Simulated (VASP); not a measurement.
# BaHg (Pm-3m) in VASP: notebook

The runs below take BaHg through single point, relaxation of cell and atoms, with PBEsol.

Everything below comes from runs of VASP 6.6.1. Logs are shortened: lines on timing, memory, paths and dates and some standing lists are left out, and cuts for length are marked.

### Step 1. The cell of the first run

The structure is cubic, space group Pm-3m (No. 221). Conventional cell: a = 4.089 Å, b = 4.089 Å, c = 4.089 Å, α = 90.00°, β = 90.00°, γ = 90.00°. Within 4.7 Å of Ba (site symmetry m-3m) lie 8 Hg at 3.54 Å and 6 Ba at 4.09 Å. Hg (site symmetry m-3m) has 8 Ba at 3.54 Å and 6 Hg at 4.09 Å within 4.7 Å.

### Step 2. Single point, PBEsol

INCAR

```
SYSTEM = BaHg
ALGO = Normal
EDIFF = 1E-7
ENCUT = 520
GGA = PS
ISIF = 2
ISMEAR = 0
LASPH = .True.
LCHARG = .False.
LREAL = .False.
LWAVE = .False.
NBANDS = 18
NELM = 100
PREC = Accurate
SIGMA = 0.1
```

KPOINTS

```
k-points
0
Gamma
  10 10 10
  0 0 0
```

POSCAR

```
BaHg
1.0
    4.0892364903      0.0000000000      0.0000000000
    0.0000000000      4.0892364903      0.0000000000
    0.0000000000      0.0000000000      4.0892364903
Ba Hg
1 1
Direct
    0.0000000000      0.0000000000      0.0000000000
    0.5000000000      0.5000000000      0.5000000000
```

Potentials or basis: VASP PAW PBE potentials, release 64 (Ba_sv, Hg).

Started as:

```console
> cat potpaw_PBE.64/Ba_sv/POTCAR potpaw_PBE.64/Hg/POTCAR > POTCAR
> mpirun -np 1 vasp_std > vasp.out
```

OUTCAR:

```text
SYSTEM = BaHg
   EDIFF = 1E-7
   ENCUT = 520
   GGA = PS
   ISIF = 2
   ISMEAR = 0
   LASPH = .True.
   LREAL = .False.
   NELM = 100
   PREC = Accurate

 ion  position               nearest neighbor table
   1  0.000  0.000  0.000-   2 3.54   2 3.54   2 3.54   2 3.54   2 3.54   2 3.54   2 3.54   2 3.54

   2  0.500  0.500  0.500-   1 3.54   1 3.54   1 3.54   1 3.54   1 3.54   1 3.54   1 3.54   1 3.54

  LATTYP: Found a simple cubic cell.
 ALAT       =     4.0892364903

  Lattice vectors:

 A1 = (   4.0892364903,   0.0000000000,   0.0000000000)
 A2 = (   0.0000000000,   4.0892364903,   0.0000000000)
 A3 = (   0.0000000000,   0.0000000000,   4.0892364903)

Analysis of symmetry for initial positions (statically):
=====================================================================
 Subroutine PRICEL returns:
 Original cell was already a primitive cell.

 Routine SETGRP: Setting up the symmetry group for a
 simple cubic supercell.

 Subroutine GETGRP returns: Found 48 space group operations
 (whereof 48 operations were pure point group operations)
 out of a pool of 48 trial point group operations.

The static configuration has the point symmetry O_h .

Analysis of symmetry for dynamics (positions and initial velocities):
=====================================================================
 Subroutine PRICEL returns:
 Original cell was already a primitive cell.

 Routine SETGRP: Setting up the symmetry group for a
 simple cubic supercell.

 Subroutine GETGRP returns: Found 48 space group operations
 (whereof 48 operations were pure point group operations)
 out of a pool of 48 trial point group operations.

The dynamic configuration has the point symmetry O_h .

 Subroutine INISYM returns: Found 48 space group operations
 (whereof 48 operations are pure point group operations),
 and found     1 'primitive' translations

----------------------------------------------------------------------------------------

                                     Primitive cell

  volume of cell :      68.3796

  direct lattice vectors                    reciprocal lattice vectors
     4.089236490  0.000000000  0.000000000     0.244544428  0.000000000  0.000000000
     0.000000000  4.089236490  0.000000000     0.000000000  0.244544428  0.000000000
     0.000000000  0.000000000  4.089236490     0.000000000  0.000000000  0.244544428

  length of vectors
     4.089236490  4.089236490  4.089236490     0.244544428  0.244544428  0.244544428

  position of ions in fractional coordinates (direct lattice)
     0.000000000  0.000000000  0.000000000
     0.500000000  0.500000000  0.500000000

  ion indices of the primitive-cell ions
   primitive index   ion index
                 1           1
                 2           2

----------------------------------------------------------------------------------------

 KPOINTS: k-points

Automatic generation of k-mesh.
 Grid dimensions read from file:
 generate k-points for:   10   10   10

 Generating k-lattice:

  Cartesian coordinates                     Fractional coordinates (reciprocal lattice)
     0.024454443  0.000000000  0.000000000     0.100000000  0.000000000  0.000000000
     0.000000000  0.024454443  0.000000000     0.000000000  0.100000000  0.000000000
     0.000000000  0.000000000  0.024454443     0.000000000  0.000000000  0.100000000

  Length of vectors
     0.024454443  0.024454443  0.024454443

  Shift w.r.t. Gamma in fractional coordinates (k-lattice)
     0.000000000  0.000000000  0.000000000

 Subroutine IBZKPT returns following result:
 ===========================================

 Found     56 irreducible k-points:

 Following reciprocal coordinates:
            Coordinates               Weight
  0.000000  0.000000  0.000000      1.000000
  0.100000  0.000000  0.000000      6.000000
  0.200000  0.000000  0.000000      6.000000
  0.300000  0.000000  0.000000      6.000000
  0.400000  0.000000  0.000000      6.000000
  0.500000  0.000000  0.000000      3.000000
[... 16 lines left out ...]
  0.200000  0.100000  0.100000     24.000000
  0.300000  0.100000  0.100000     24.000000
 [... further k-points ...]
   k-points           NKPTS =     56   k-points in BZ     NKDIM =     56   number of bands    NBANDS=     18
   number of dos      NEDOS =    301   number of ions     NIONS =      2
   total plane-waves  NPLWV =  27000
   dimension x,y,z NGX =    30 NGY =   30 NGZ =   30
   dimension x,y,z NGXF=    60 NGYF=   60 NGZF=   60
   ions per type =               1   1
   NGX,Y,Z   is equivalent  to a cutoff of  12.20, 12.20, 12.20 a.u.
   NGXF,Y,Z  is equivalent  to a cutoff of  24.39, 24.39, 24.39 a.u.
 SYSTEM =  BaHg
   PREC   = accura    normal or accurate (medium, high low for compatibility)
   ISTART =      0    job   : 0-new  1-cont  2-samecut
   ICHARG =      2    charge: 1-file 2-atom 10-const
   ISPIN  =      1    spin polarized calculation?
   LNONCOLLINEAR =      F non collinear calculations
   LSORBIT =      F    spin-orbit coupling
   LASPH  =      T    aspherical Exc in radial PAW
   ENCUT  =  520.0 eV  38.22 Ry    6.18 a.u.   7.60  7.60  7.60*2*pi/ulx,y,z
   NELM   =    100;   NELMIN=  2; NELMDL= -5     # of ELM steps
   EDIFF  = 0.1E-06   stopping-criterion for ELM
   LREAL  =      F    real-space projection
   EDIFFG = 0.1E-05   stopping-criterion for IOM
   NSW    =      0    number of steps for IOM
   IBRION =     -1    ionic relax: 0-MD 1-quasi-New 2-CG
   NFREE  =      0    steps in history (QN), initial steepest desc. (CG)
   ISIF   =      2    stress and relaxation
   ISYM   =      2    0-nonsym 1-usesym 2-fastsym
   POTIM  = 0.5000    time-step for ionic-motion
   TEBEG  =    0.0;   TEEND  =   0.0 temperature during run
   PSTRESS=    0.0 pullay stress
   NELECT =      22.0000    total number of electrons
   NUPDOWN=      -1.0000    fix difference up-down
   EMIN   =  10.00;   EMAX   =-10.00  energy-range for DOS
   EFERMI =   0.00;   METHOD = LEGACY
   ISMEAR =     0;   SIGMA  =   0.10  broadening in eV -4-tet -1-fermi 0-gaus
   EFERMI_NEDOS =   21; number of points for ismear=-14 and -15
   IALGO  =     38    algorithm
   IMIX   =      4    mixing-type and parameters
     AMIX     =   0.40;   BMIX     =  1.00
     AMIX_MAG =   1.60;   BMIX_MAG =  1.00
  volume/ion in A,a.u.               =      34.19       230.72
  Fermi-wavevector in a.u.,A,eV,Ry     =   1.121778  2.119853 17.121372  1.258385
  Thomas-Fermi vector in A             =   2.258434
   LORBIT       =      0    0 simple, 1 ext, 2 COOP (PROOUT), +10 PAW based schemes
   GGA     = PS    functional components
   LHFCALC =     F    Hartree Fock is set to
   AEXX    =    0.0000 exact exchange contribution
   IVDW    =     0    specifies the selected vdW correction
   LEPSILON=     F    determine dielectric tensor
   LRPA    =     F    only Hartree local field effects (RPA)
 non-spin polarized calculation
 Gauss-broadening in eV      SIGMA  =   0.10
  energy-cutoff  :      520.00
  volume of cell :       68.38
 maximum number of plane-waves:      1863
   NGX = 15   NGY = 15   NGZ = 15

 number of electron      21.9999998 magnetization

 Free energy of the ion-electron system (eV)
  ---------------------------------------------------
  ext. energy  EPLUGINS =         0.00000000
  ---------------------------------------------------
  free energy    TOTEN  =        -3.83164440 eV

  energy without entropy =       -3.82334280  energy(sigma->0) =       -3.82749360

 E-fermi :   2.7642     XC(G=0):  -9.5060

 val. band max:        2.7630877300   @ k =   0.3000   0.3000   0.2000
 cond. band min:       2.7642418043   @ k =   0.5000   0.3000   0.2000
 fundamental gap:      0.0011540743
 Fermi energy:         2.7642299279

 k-point     1 :       0.0000    0.0000    0.0000
  band No.  band energies     occupation
      1     -25.5114      2.00000
      2     -10.4903      2.00000
      3     -10.4903      2.00000
      4     -10.4903      2.00000
      5      -4.5147      2.00000
      6      -4.5147      2.00000
[... 10 lines left out ...]
     17       7.8704      0.00000
     18       7.8704      0.00000

 k-point     2 :       0.1000    0.0000    0.0000
  band No.  band energies     occupation
      1     -25.5071      2.00000
      2     -10.5637      2.00000
      3     -10.4866      2.00000
      4     -10.4866      2.00000
      5      -4.5087      2.00000
      6      -4.4831      2.00000
[... 10 lines left out ...]
     17       8.4985      0.00000
     18       8.4985      0.00000

 k-point     3 :       0.2000    0.0000    0.0000
  band No.  band energies     occupation
      1     -25.4958      2.00000
      2     -10.7471      2.00000
      3     -10.4769      2.00000
      4     -10.4769      2.00000
      5      -4.4929      2.00000
      6      -4.4012      2.00000
[... 10 lines left out ...]
     17       9.4369      0.00000
     18       9.4369      0.00000

 k-point     4 :       0.3000    0.0000    0.0000
  band No.  band energies     occupation
      1     -25.4817      2.00000
      2     -10.9586      2.00000
      3     -10.4649      2.00000
      4     -10.4649      2.00000
      5      -4.4732      2.00000
      6      -4.3021      2.00000
[... 375 lines left out ...]
      4     -10.5406      2.00000
      5      -4.4606      2.00000
      6      -4.4606      2.00000
[... 10 lines left out ...]
     17       8.4499      0.00000
     18       8.4499      0.00000

 k-point    23 :       0.2000    0.1000    0.1000
  band No.  band energies     occupation
      1     -25.4875      2.00000
      2     -10.7336      2.00000
      3     -10.5431      2.00000
      4     -10.5302      2.00000
      5      -4.4494      2.00000
      6      -4.3822      2.00000
[... 10 lines left out ...]
     17       8.9146      0.00000
     18       9.4930      0.00000

 k-point    24 :       0.3000    0.1000    0.1000
  band No.  band energies     occupation
      1     -25.4736      2.00000
      2     -10.9359      2.00000
      3     -10.5230      2.00000
      4     -10.5174      2.00000
      5      -4.4353      2.00000
      6      -4.3026      2.00000
[... 10 lines left out ...]
     17       9.3513      0.00000
     18      10.4252      0.00000

 [... further k-points ...]

------------------------ aborting loop because EDIFF is reached ----------------------------------------

  FORCE on cell =-STRESS in cart. coord.  units (eV):
  Direction    XX          YY          ZZ          XY          YZ          ZX
  --------------------------------------------------------------------------------------
  -------------------------------------------------------------------------------------
  Total        0.1618045      0.1618045      0.1618045     -0.0000000     -0.0000000     -0.0000000
  in kB        3.7911817      3.7911817      3.7911817     -0.0000000     -0.0000000     -0.0000000
  external PRESSURE =       3.7911817 kB  Pullay stress =       0.0000000 kB

 VOLUME and BASIS-vectors are now :
 -----------------------------------------------------------------------------
  energy-cutoff  :      520.00
  volume of cell :       68.38
      direct lattice vectors                 reciprocal lattice vectors
     4.089236490  0.000000000  0.000000000     0.244544428  0.000000000  0.000000000
     0.000000000  4.089236490  0.000000000     0.000000000  0.244544428  0.000000000
     0.000000000  0.000000000  4.089236490     0.000000000  0.000000000  0.244544428

 POSITION                                       TOTAL-FORCE (eV/Angst)
 -----------------------------------------------------------------------------------
      0.00000      0.00000      0.00000         0.000000      0.000000      0.000000
      2.04462      2.04462      2.04462         0.000000      0.000000      0.000000
 -----------------------------------------------------------------------------------
    total drift:                                0.000000      0.000000      0.000000

  FREE ENERGIE OF THE ION-ELECTRON SYSTEM (eV)
  ---------------------------------------------------
  free  energy   TOTEN  =        -3.8316443990 eV

  energy  without entropy=       -3.8233428047  energy(sigma->0) =       -3.82749360
```

Run time: 22 s. Hardware: 1 thread of Intel Xeon 6975P-C (Granite Rapids), shared host; peak memory 0.22 GiB.

Results:

```
Free energy            : -3.8316 eV
Pressure               : 0.4 GPa
Band gap on the k mesh : zero (bands 11 and 12 overlap by 2.22 eV)
```

Caveat: the PAW data sets were made with another functional, which shifts forces and pressure a little; spin-orbit coupling is left out, which moves the levels of the heavy elements.

(Part 1 of 2 ends here.)
